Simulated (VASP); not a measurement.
# LiPb (R-3m) in VASP: notebook, part 2 of 2

VASP 6.6.1. The steps go on from the part before.

### 4 Single point, PBEsol (strain +0.0200 x Voigt [0, 0, 1, 0, 0, 0])

Contents of INCAR:

```
PREC = Accurate
ENCUT = 520
EDIFF = 1E-6
ISMEAR = 0
SIGMA = 0.15
LREAL = F
LASPH = T
NELM = 60
ALGO = Fast
ISIF = 2
LWAVE = F
LCHARG = F
GGA = PS
NBANDS = 16
```

Contents of KPOINTS:

```
Automatic mesh
0
Gamma
  12 12 12
```

Contents of POSCAR:

```
LiPb
1.0
    2.4935002839      1.4396230601      2.1039234000
   -2.4935002839      1.4396230601      2.1039234000
    0.0000000000     -2.8792461203      2.1039234000
Li Pb
1 1
Direct
    0.5000000000      0.5000000000      0.5000000000
    0.0000000000      0.0000000000      0.0000000000
```

Potentials or basis: VASP PAW PBE potentials, release 64 (Li_sv, Pb_d).

Launch:

```sh
$ cat potpaw_PBE.64/Li_sv/POTCAR potpaw_PBE.64/Pb_d/POTCAR > POTCAR
$ mpirun -np 1 vasp_std > vasp.out
```

OUTCAR:

```text
PREC = Accurate
   ENCUT = 520
   EDIFF = 1E-6
   ISMEAR = 0
   LREAL = F
   LASPH = T
   NELM = 60
   ISIF = 2
   GGA = PS

 ion  position               nearest neighbor table
   1  0.500  0.500  0.500-   2 3.07   2 3.07   2 3.07   2 3.07   2 3.07   2 3.07   2 3.16   2 3.16

   2  0.000  0.000  0.000-   1 3.07   1 3.07   1 3.07   1 3.07   1 3.07   1 3.07   1 3.16   1 3.16

  LATTYP: Found a trigonal (rhomboedric) cell.
 ALAT       =     3.5660274668
 COS(alpha) =     0.0221337171

  Lattice vectors:

 A1 = (   2.4935002839,   1.4396230601,   2.1039234000)
 A2 = (  -2.4935002839,   1.4396230601,   2.1039234000)
 A3 = (   0.0000000000,  -2.8792461203,   2.1039234000)

Analysis of symmetry for initial positions (statically):
=====================================================================
 Subroutine PRICEL returns:
 Original cell was already a primitive cell.

 Routine SETGRP: Setting up the symmetry group for a
 trigonal (rhombohedral) supercell.

 Subroutine GETGRP returns: Found 12 space group operations
 (whereof 12 operations were pure point group operations)
 out of a pool of 12 trial point group operations.

The static configuration has the point symmetry D_3d.

Analysis of symmetry for dynamics (positions and initial velocities):
=====================================================================
 Subroutine PRICEL returns:
 Original cell was already a primitive cell.

 Routine SETGRP: Setting up the symmetry group for a
 trigonal (rhombohedral) supercell.

 Subroutine GETGRP returns: Found 12 space group operations
 (whereof 12 operations were pure point group operations)
 out of a pool of 12 trial point group operations.

The dynamic configuration has the point symmetry D_3d.

 Subroutine INISYM returns: Found 12 space group operations
 (whereof 12 operations are pure point group operations),
 and found     1 'primitive' translations

----------------------------------------------------------------------------------------

                                     Primitive cell

  volume of cell :      45.3147

  direct lattice vectors                    reciprocal lattice vectors
     2.493500284  1.439623060  2.103923400     0.200521333  0.115771045  0.158434158
    -2.493500284  1.439623060  2.103923400    -0.200521333  0.115771045  0.158434158
     0.000000000 -2.879246120  2.103923400     0.000000000 -0.231542091  0.158434158

  length of vectors
     3.566027467  3.566027467  3.566027467     0.280558590  0.280558590  0.280558590

  position of ions in fractional coordinates (direct lattice)
     0.500000000  0.500000000  0.500000000
     0.000000000  0.000000000  0.000000000

  ion indices of the primitive-cell ions
   primitive index   ion index
                 1           1
                 2           2

----------------------------------------------------------------------------------------

 KPOINTS: Automatic mesh

Automatic generation of k-mesh.
 Grid dimensions read from file:
 generate k-points for:   12   12   12

 Generating k-lattice:

  Cartesian coordinates                     Fractional coordinates (reciprocal lattice)
     0.016710111  0.009647587  0.013202847     0.083333333  0.000000000  0.000000000
    -0.016710111  0.009647587  0.013202847     0.000000000  0.083333333  0.000000000
     0.000000000 -0.019295174  0.013202847     0.000000000  0.000000000  0.083333333

  Length of vectors
     0.023379882  0.023379882  0.023379882

  Shift w.r.t. Gamma in fractional coordinates (k-lattice)
     0.000000000  0.000000000  0.000000000

 Subroutine IBZKPT returns following result:
 ===========================================

 Found    189 irreducible k-points:

 Following reciprocal coordinates:
            Coordinates               Weight
  0.000000  0.000000  0.000000      1.000000
  0.083333  0.000000  0.000000      6.000000
  0.166667  0.000000  0.000000      6.000000
  0.250000  0.000000 -0.000000      6.000000
  0.333333  0.000000 -0.000000      6.000000
  0.416667  0.000000 -0.000000      6.000000
[... 16 lines left out ...]
  0.500000  0.166667  0.000000     12.000000
 -0.416667  0.166667 -0.000000     12.000000
 [... further k-points ...]
   k-points           NKPTS =    189   k-points in BZ     NKDIM =    189   number of bands    NBANDS=     16
   number of dos      NEDOS =    301   number of ions     NIONS =      2
   total plane-waves  NPLWV =  21952
   dimension x,y,z NGX =    28 NGY =   28 NGZ =   28
   dimension x,y,z NGXF=    56 NGYF=   56 NGZF=   56
   ions per type =               1   1
   NGX,Y,Z   is equivalent  to a cutoff of  13.05, 13.05, 13.05 a.u.
   NGXF,Y,Z  is equivalent  to a cutoff of  26.11, 26.11, 26.11 a.u.
 SYSTEM =  unknown system
   PREC   = accura    normal or accurate (medium, high low for compatibility)
   ISTART =      0    job   : 0-new  1-cont  2-samecut
   ICHARG =      2    charge: 1-file 2-atom 10-const
   ISPIN  =      1    spin polarized calculation?
   LNONCOLLINEAR =      F non collinear calculations
   LSORBIT =      F    spin-orbit coupling
   LASPH  =      T    aspherical Exc in radial PAW
   ENCUT  =  520.0 eV  38.22 Ry    6.18 a.u.   6.63  6.63  6.63*2*pi/ulx,y,z
   NELM   =     60;   NELMIN=  2; NELMDL= -5     # of ELM steps
   EDIFF  = 0.1E-05   stopping-criterion for ELM
   LREAL  =      F    real-space projection
[... 7 lines left out ...]
   TEBEG  =    0.0;   TEEND  =   0.0 temperature during run
   PSTRESS=    0.0 pullay stress
   NELECT =      17.0000    total number of electrons
   NUPDOWN=      -1.0000    fix difference up-down
   EMIN   =  10.00;   EMAX   =-10.00  energy-range for DOS
   EFERMI =   0.00;   METHOD = LEGACY
   ISMEAR =     0;   SIGMA  =   0.15  broadening in eV -4-tet -1-fermi 0-gaus
   EFERMI_NEDOS =   21; number of points for ismear=-14 and -15
   IALGO  =     68    algorithm
   IMIX   =      4    mixing-type and parameters
     AMIX     =   0.40;   BMIX     =  1.00
     AMIX_MAG =   1.60;   BMIX_MAG =  1.00
  volume/ion in A,a.u.               =      22.66       152.90
  Fermi-wavevector in a.u.,A,eV,Ry     =   1.180714  2.231226 18.967682  1.394085
  Thomas-Fermi vector in A             =   2.317001
   LORBIT       =      0    0 simple, 1 ext, 2 COOP (PROOUT), +10 PAW based schemes
   GGA     = PS    functional components
   LHFCALC =     F    Hartree Fock is set to
   AEXX    =    0.0000 exact exchange contribution
   IVDW    =     0    specifies the selected vdW correction
   LEPSILON=     F    determine dielectric tensor
   LRPA    =     F    only Hartree local field effects (RPA)
 non-spin polarized calculation
 RMM-DIIS sequential band-by-band and
 Gauss-broadening in eV      SIGMA  =   0.15
  energy-cutoff  :      520.00
  volume of cell :       45.31
 maximum number of plane-waves:      1241
   NGX = 13   NGY = 13   NGZ = 13

 number of electron      17.0000013 magnetization

 Free energy of the ion-electron system (eV)
  ---------------------------------------------------
  ext. energy  EPLUGINS =         0.00000000
  ---------------------------------------------------
  free energy    TOTEN  =        -6.53774538 eV

  energy without entropy =       -6.52784801  energy(sigma->0) =       -6.53279669

 E-fermi :   5.2283     XC(G=0):  -9.4720

 val. band max:        5.2258607394   @ k =   0.5000   0.2500   0.0000
 cond. band min:       5.2398169719   @ k =   0.4167   0.2500   0.0833
 fundamental gap:      0.0139562325
 Fermi energy:         5.2283229510

 k-point     1 :       0.0000    0.0000    0.0000
  band No.  band energies     occupation
      1     -40.7970      2.00000
      2     -11.5766      2.00000
      3     -11.5766      2.00000
      4     -11.3502      2.00000
      5     -11.3502      2.00000
      6     -11.3455      2.00000
[... 8 lines left out ...]
     15      17.8379      0.00000
     16      17.8380      0.00000
[... 419 lines left out ...]
 k-point    24 :      -0.4167    0.1667   -0.0000
  band No.  band energies     occupation
      1     -40.7956      2.00000
      2     -11.5292      2.00000
      3     -11.4388      2.00000
      4     -11.4133      2.00000
      5     -11.3635      2.00000
      6     -11.3586      2.00000
[... 8 lines left out ...]
     15      15.9985      0.00000
     16      16.9441      0.00000

 [... further k-points ...]

------------------------ aborting loop because EDIFF is reached ----------------------------------------

  FORCE on cell =-STRESS in cart. coord.  units (eV):
  Direction    XX          YY          ZZ          XY          YZ          ZX
  --------------------------------------------------------------------------------------
  -------------------------------------------------------------------------------------
  Total       -0.3208316     -0.3208316     -0.6117411      0.0000000      0.0000000      0.0000000
  in kB      -11.3435312    -11.3435312    -21.6291207      0.0000000      0.0000000      0.0000000
  external PRESSURE =     -14.7720611 kB  Pullay stress =       0.0000000 kB

 VOLUME and BASIS-vectors are now :
 -----------------------------------------------------------------------------
  energy-cutoff  :      520.00
  volume of cell :       45.31
      direct lattice vectors                 reciprocal lattice vectors
     2.493500284  1.439623060  2.103923400     0.200521333  0.115771045  0.158434158
    -2.493500284  1.439623060  2.103923400    -0.200521333  0.115771045  0.158434158
     0.000000000 -2.879246120  2.103923400     0.000000000 -0.231542091  0.158434158

 POSITION                                       TOTAL-FORCE (eV/Angst)
 -----------------------------------------------------------------------------------
      0.00000     -0.00000      3.15589        -0.000000     -0.000000     -0.000000
      0.00000      0.00000      0.00000         0.000000      0.000000      0.000000
 -----------------------------------------------------------------------------------
    total drift:                               -0.000000     -0.000000      0.000000

  FREE ENERGIE OF THE ION-ELECTRON SYSTEM (eV)
  ---------------------------------------------------
  free  energy   TOTEN  =        -6.5377453799 eV

  energy  without entropy=       -6.5278480064  energy(sigma->0) =       -6.53279669
```

It took 82 s on 1 thread of AMD EPYC 9R45 (Zen 5), shared host; peak memory 0.22 GiB.

What came out:

| Quantity | Value |
| --- | --- |
| Free energy | -6.5377 eV |
| Band gap on the k mesh | zero (an odd number of electrons rules out a gap without spin polarisation) |

Levels at points of the mesh, in eV from the Fermi level:
| k point | band 6 | band 7 | band 8 | band 9 | band 10 | band 11 | band 12 | band 13 |
| --- | --- | --- | --- | --- | --- | --- | --- | --- |
| (0.00, 0.00, 0.00) | -16.57 | -10.41 | 2.16 | 2.16 | 2.39 | 5.24 | 6.37 | 6.37 |
| (0.50, 0.00, 0.00) | -16.57 | -8.95 | -3.90 | 4.40 | 4.53 | 5.76 | 7.15 | 7.32 |
| (0.50, 0.50, 0.00) | -16.46 | -7.34 | -2.78 | -2.62 | 2.24 | 6.18 | 8.24 | 8.91 |
| (0.50, 0.50, 0.50) | -16.46 | -5.87 | -0.76 | -0.50 | -0.50 | 2.34 | 2.59 | 2.59 |

Caveat: the cell differs from its parent crystal (strain +0.0200 x Voigt [0, 0, 1, 0, 0, 0]); the cutoff is under 1.25 times the usual one of these potentials, so pressure, stress and relaxed cells hold a basis-set (Pulay) error; the PAW data sets were made with another functional, which shifts forces and pressure a little; spin-orbit coupling is left out, which moves the levels of the heavy elements.

### 5 The runs side by side

```tsv
cell	gap on the mesh (eV)
a = 3.560 Å, angles 88.9°, 2 atoms	none
a = 3.563 Å, angles 88.8°, 2 atoms	none
a = 3.566 Å, angles 88.7°, 2 atoms	none
```

Alike in all rows: task single point; level PBEsol; potentials or basis VASP PAW PBE potentials, release 64 (Li_sv, Pb_d); no spin polarisation; k mesh 12 × 12 × 12; cutoff (eV) 520; smearing gaussian 0.15 eV.

Caveats: the cutoff is under 1.25 times the usual one of these potentials, so pressure, stress and relaxed cells hold a basis-set (Pulay) error; the PAW data sets were made with another functional, which shifts forces and pressure a little; spin-orbit coupling is left out, which moves the levels of the heavy elements.

Total energies depend on the potentials used, so only differences within one code and one set of settings carry meaning.
